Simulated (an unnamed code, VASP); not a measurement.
## NiS in two plane-wave programs

Aim: how closely do two programs agree when they are given the same cell, functional and k mesh?

Main program and level: unnamed code; plane waves, with VASP 6.6.1 beside it; single point at PBEsol.

The database entry behind the starting cell differs from later determinations by our own check (about 0.4 % short), so it need not match the best structure at ambient conditions.

### 1. The structure

The structure is hexagonal, space group P6_3/mmc (No. 194). Conventional cell: a = 3.425 Å, b = 3.425 Å, c = 5.340 Å, α = 90.00°, β = 90.00°, γ = 120.00°. Ni has 6 S at 2.39 Å and 2 Ni at 2.67 Å nearest. S has 6 Ni at 2.39 Å nearest. Farther neighbours and most contacts between anions are not listed.

Structure file:

```xyz
4
Lattice="3.4250 0.0000 0.0000 -1.7125 2.9661 0.0000 0.0000 0.0000 5.3400" Properties=species:S:1:pos:R:3 pbc="T T T"
Ni    0.0000    0.0000    2.6700
Ni    0.0000    0.0000    0.0000
S     1.7125    0.9887    4.0050
S     0.0000    1.9774    1.3350
```

### 2. VASP: single point, PBEsol

With cell and atoms fixed, the geometry can't cause a difference; cores, projectors, grids and the points listed under the comparison can.

Lines of VASP's logs that name or quote its potential files are left out.

INCAR

```
SYSTEM = NiS
PREC = Accurate
ENCUT = 350
EDIFF = 1E-06
NELM = 150
ISMEAR = 0
SIGMA = 0.05
LREAL = .FALSE.
ALGO = Normal
GGA = PS
NBANDS = 24
ISPIN = 2
MAGMOM = 1 -1 0 0
LMAXMIX = 4
LORBIT = 11
LWAVE = .TRUE.
LCHARG = .TRUE.
KPAR = 2
AMIX = 0.2
BMIX = 1E-04
AMIX_MAG = 0.8
BMIX_MAG = 1E-04
```

POSCAR

```
NiS
1.0
    3.4250000000      0.0000000000      0.0000000000
   -1.7125000000      2.9661370080      0.0000000000
    0.0000000000      0.0000000000      5.3400000000
Ni Ni S
1 1 2
Direct
    0.0000000000      0.0000000000      0.5000000000
    0.0000000000      0.0000000000      0.0000000000
    0.6666666667      0.3333333333      0.7500000000
    0.3333333333      0.6666666667      0.2500000000
```

KPOINTS

```
Automatic mesh
0
Gamma
5 5 3
0 0 0
```

Potentials, in the order of the species: Ni, Ni and S (PBE family, release 64).

Started as:

```sh
$ mpirun -np 2 vasp_std
```

Numbers of over 12 decimals in the logs are rounded to 6 here.

What it wrote:

```text
[banner, memory and clock lines left out]
running    2 mpi-ranks, on    1 nodes
 distrk:  each k-point on    1 cores,    2 groups
 distr:  one band on    1 cores,    1 groups

 POSCAR found type information on POSCAR NiNiS
 POSCAR found :  3 types and       4 ions
|                                                                             |
|               ----> ADVICE to this user running VASP <----                  |
|                                                                             |
|     You enforced a specific xc type in the INCAR file but a different       |
|     [... a line on the potential file left out ...]
|     I HOPE YOU KNOW WHAT YOU ARE DOING!                                     |
|                                                                             |

 LDA part: xc-table for (Slater+PW92), standard interpolation
 POSCAR, INCAR and KPOINTS ok, starting setup
 FFT: planning ... GRIDC
 FFT: planning ... GRID_SOFT
 FFT: planning ... GRID
 WAVECAR not read
 entering main loop
       N       E                     dE             d eps       ncg     rms          rms(c)
DAV:   1     0.174152136912E+03    0.17415E+03   -0.11045E+04  1160   0.113E+03
DAV:   2    -0.111586418300E+02   -0.18531E+03   -0.17166E+03  1296   0.269E+02
DAV:   3    -0.243277333610E+02   -0.13169E+02   -0.12712E+02  1408   0.817E+01
DAV:   4    -0.247059009001E+02   -0.37817E+00   -0.37725E+00  1384   0.145E+01
DAV:   5    -0.247203018889E+02   -0.14401E-01   -0.14395E-01  1480   0.278E+00    0.204E+01
DAV:   6    -0.226108623122E+02    0.21094E+01   -0.91464E+00  1520   0.549E+01    0.152E+01
DAV:   7    -0.224479687775E+02    0.16289E+00   -0.11617E+00  1568   0.201E+01    0.101E+01
DAV:   8    -0.224126077081E+02    0.35361E-01   -0.12409E-01  1864   0.540E+00    0.393E+00
DAV:   9    -0.224280313192E+02   -0.15424E-01   -0.35396E-02  1736   0.576E+00    0.201E+00
DAV:  10    -0.224136594493E+02    0.14372E-01   -0.23916E-02  1656   0.620E+00    0.744E-01
DAV:  11    -0.224150560937E+02   -0.13966E-02   -0.52651E-03  1688   0.140E+00    0.389E-01
DAV:  12    -0.224162368106E+02   -0.11807E-02   -0.21813E-03  1680   0.970E-01    0.284E-01
DAV:  13    -0.224173027706E+02   -0.10660E-02   -0.17120E-03  1792   0.118E+00    0.140E-01
DAV:  14    -0.224177048613E+02   -0.40209E-03   -0.96118E-04  1848   0.701E-01    0.708E-02
DAV:  15    -0.224178416825E+02   -0.13682E-03   -0.20989E-04  1888   0.342E-01    0.432E-02
DAV:  16    -0.224178925749E+02   -0.50892E-04   -0.11062E-04  1848   0.234E-01    0.293E-02
DAV:  17    -0.224179059970E+02   -0.13422E-04   -0.15872E-05  1632   0.464E-02    0.317E-02
DAV:  18    -0.224179053295E+02    0.66755E-06   -0.91746E-07   872   0.146E-02
   1 F= -.22417905E+02 E0= -.22412347E+02  d E =-.111157E-01  mag=     0.0002
 writing wavefunctions
```

From OUTCAR (step 2):

```text
ion  position               nearest neighbor table
   1  0.000  0.000  0.500-   3 2.39   4 2.39   3 2.39   4 2.39   3 2.39   4 2.39   2 2.67   2 2.67

  LATTYP: Found a hexagonal cell.
 ALAT       =     3.4250000000
 C/A-ratio  =     1.5591240876

 Subroutine GETGRP returns: Found 12 space group operations
 (whereof 12 operations were pure point group operations)

The static configuration has the point symmetry D_3d.

 Found     12 irreducible k-points:

   k-points           NKPTS =     12   k-points in BZ     NKDIM =     12   number of bands    NBANDS=     24

   dimension x,y,z NGX =    24 NGY =   24 NGZ =   36
   dimension x,y,z NGXF=    48 NGYF=   48 NGZF=   72

   ENCUT  =  350.0 eV  25.72 Ry    5.07 a.u.   5.22  5.22  8.15*2*pi/ulx,y,z

   NELECT =      32.0000    total number of electrons

 k-points in reciprocal lattice and weights: Automatic mesh
   0.00000000  0.00000000  0.00000000       0.013
   0.20000000  0.00000000  0.00000000       0.080
   0.40000000  0.00000000  0.00000000       0.080
   0.20000000  0.20000000  0.00000000       0.080
   0.40000000  0.20000000  0.00000000       0.080
   0.00000000  0.00000000  0.33333333       0.027
   0.20000000  0.00000000  0.33333333       0.080
   0.00000000  0.20000000  0.33333333       0.080
   0.40000000  0.00000000  0.33333333       0.080
   0.00000000  0.40000000  0.33333333       0.080
   0.20000000  0.20000000  0.33333333       0.160
   0.40000000  0.20000000  0.33333333       0.160

 average (electrostatic) potential at core
       1 -82.8474       2 -82.8471       3 -84.1486       4 -84.1486

 E-fermi :   8.5319

 spin component 1
 k-point     1 :       0.0000    0.0000    0.0000
  band No.  band energies     occupation
    ...
     12       6.9399      1.00000
     13       6.9907      1.00000
     14       6.9907      1.00000
     15       7.5340      1.00000
     16       8.0275      1.00000
     17       9.9821      0.00000
     18       9.9821      0.00000
     19      12.0850      0.00000
     20      12.7236      0.00000
     21      15.2431      0.00000
    ...

 k-point     2 :       0.2000    0.0000    0.0000
  band No.  band energies     occupation
    ...
     11       6.7988      1.00000
     12       6.8718      1.00000
     13       6.9853      1.00000
     14       7.2025      1.00000
     15       7.9209      1.00000
     16       8.6452      0.00068
     17       8.6525      0.00032
     18       9.7874      0.00000
     19      13.3951      0.00000
     20      14.3644      0.00000
    ...

 k-point     3 :       0.4000    0.0000    0.0000
  band No.  band energies     occupation
    ...
     12       6.8317      1.00000
     13       6.8548      1.00000
     14       7.0349      1.00000
     15       7.4119      1.00000
     16       7.7433      1.00000
     17       9.0998      0.00000
     18       9.9855      0.00000
     19      13.0049      0.00000
     20      13.3675      0.00000
     21      13.5624      0.00000
    ...

 k-point     4 :       0.2000    0.2000    0.0000
  band No.  band energies     occupation
    ...
     11       6.8063      1.00000
     12       6.8389      1.00000
     13       6.9866      1.00000
     14       7.0367      1.00000
     15       7.6928      1.00000
     16       8.5934      0.04090
     17       8.6333      0.00207
     18       8.9851      0.00000
     19      12.7432      0.00000
     20      14.8226      0.00000
    ...

 k-point     5 :       0.4000    0.2000    0.0000
  band No.  band energies     occupation
    ...
     12       6.7666      1.00000
     13       6.8411      1.00000
     14       7.1738      1.00000
     15       7.1897      1.00000
     16       8.0543      1.00000
     17       8.5539      0.26692
     18       8.7162      0.00000
     19      11.6633      0.00000
     20      14.7799      0.00000
     21      15.4230      0.00000
    ...

 k-point     6 :       0.0000    0.0000    0.3333
  band No.  band energies     occupation
    ...
     12       6.6409      1.00000
     13       6.6987      1.00000
     14       7.3867      1.00000
     15       8.3242      1.00000
     16       8.3242      1.00000
     17       9.5555      0.00000
     18       9.5555      0.00000
     19      12.9871      0.00000
     20      13.8850      0.00000
     21      15.4846      0.00000
    ...

  Total       -2.1998243     -2.1998243     -4.0313174      0.0000000      0.0000000      0.0000000
  in kB      -64.9689034    -64.9689034   -119.0596322      0.0000000      0.0000000      0.0000000
  external PRESSURE =     -82.9991463 kB  Pullay stress =       0.0000000 kB

  energy-cutoff  :      350.00
  volume of cell :       54.25
      direct lattice vectors                 reciprocal lattice vectors
     3.425000000  0.000000000  0.000000000     0.291970803  0.168569422  0.000000000
    -1.712500000  2.966137008  0.000000000     0.000000000  0.337138843  0.000000000
     0.000000000  0.000000000  5.340000000     0.000000000  0.000000000  0.187265918

 POSITION                                       TOTAL-FORCE (eV/Angst)
 -----------------------------------------------------------------------------------
      0.00000      0.00000      2.67000         0.000000      0.000000      0.000000
      0.00000      0.00000      0.00000         0.000000      0.000000      0.000000
      1.71250      0.98871      4.00500        -0.000000      0.000000      0.000215
     -0.00000      1.97742      1.33500        -0.000000      0.000000     -0.000215
 -----------------------------------------------------------------------------------
    total drift:                               -0.000000      0.000000      0.000000

  FREE ENERGIE OF THE ION-ELECTRON SYSTEM (eV)
  ---------------------------------------------------
  free  energy   TOTEN  =       -22.4179053295 eV

  energy  without entropy=      -22.4067895938  energy(sigma->0) =      -22.41234746

 total charge
# of ion       s       p       d       tot
------------------------------------------
    1        0.389   0.451   8.402   9.241
    2        0.389   0.451   8.401   9.241
    3        1.346   2.262   0.000   3.608
    4        1.346   2.262   0.000   3.608
--------------------------------------------------
tot          3.469   5.425  16.803  25.698

 magnetization (x)
# of ion       s       p       d       tot
------------------------------------------
    1        0.000   0.000   0.010   0.010
    2        0.000   0.000  -0.000   0.000
    3        0.000   0.001   0.000   0.001
    4        0.000   0.001   0.000   0.001
--------------------------------------------------
tot          0.001   0.003   0.010   0.013

[... 6 further parts left out ...]
```

The moments of VASP's start collapse, so its state is non-magnetic.

[end of part 1 of 2]

[Lines on the potential files, build, host, timing and source positions are cut from VASP's logs without a mark.]

[Logs are printed without paths, hosts, clocks, repeated set-up lines and the standing remarks that a program may print on its own settings, such as how far it seeks lower states.]

[Hosts, paths, dates, database ids (printed as entryN), source tags and the programs' standing remarks are cut or masked in the printed files.]
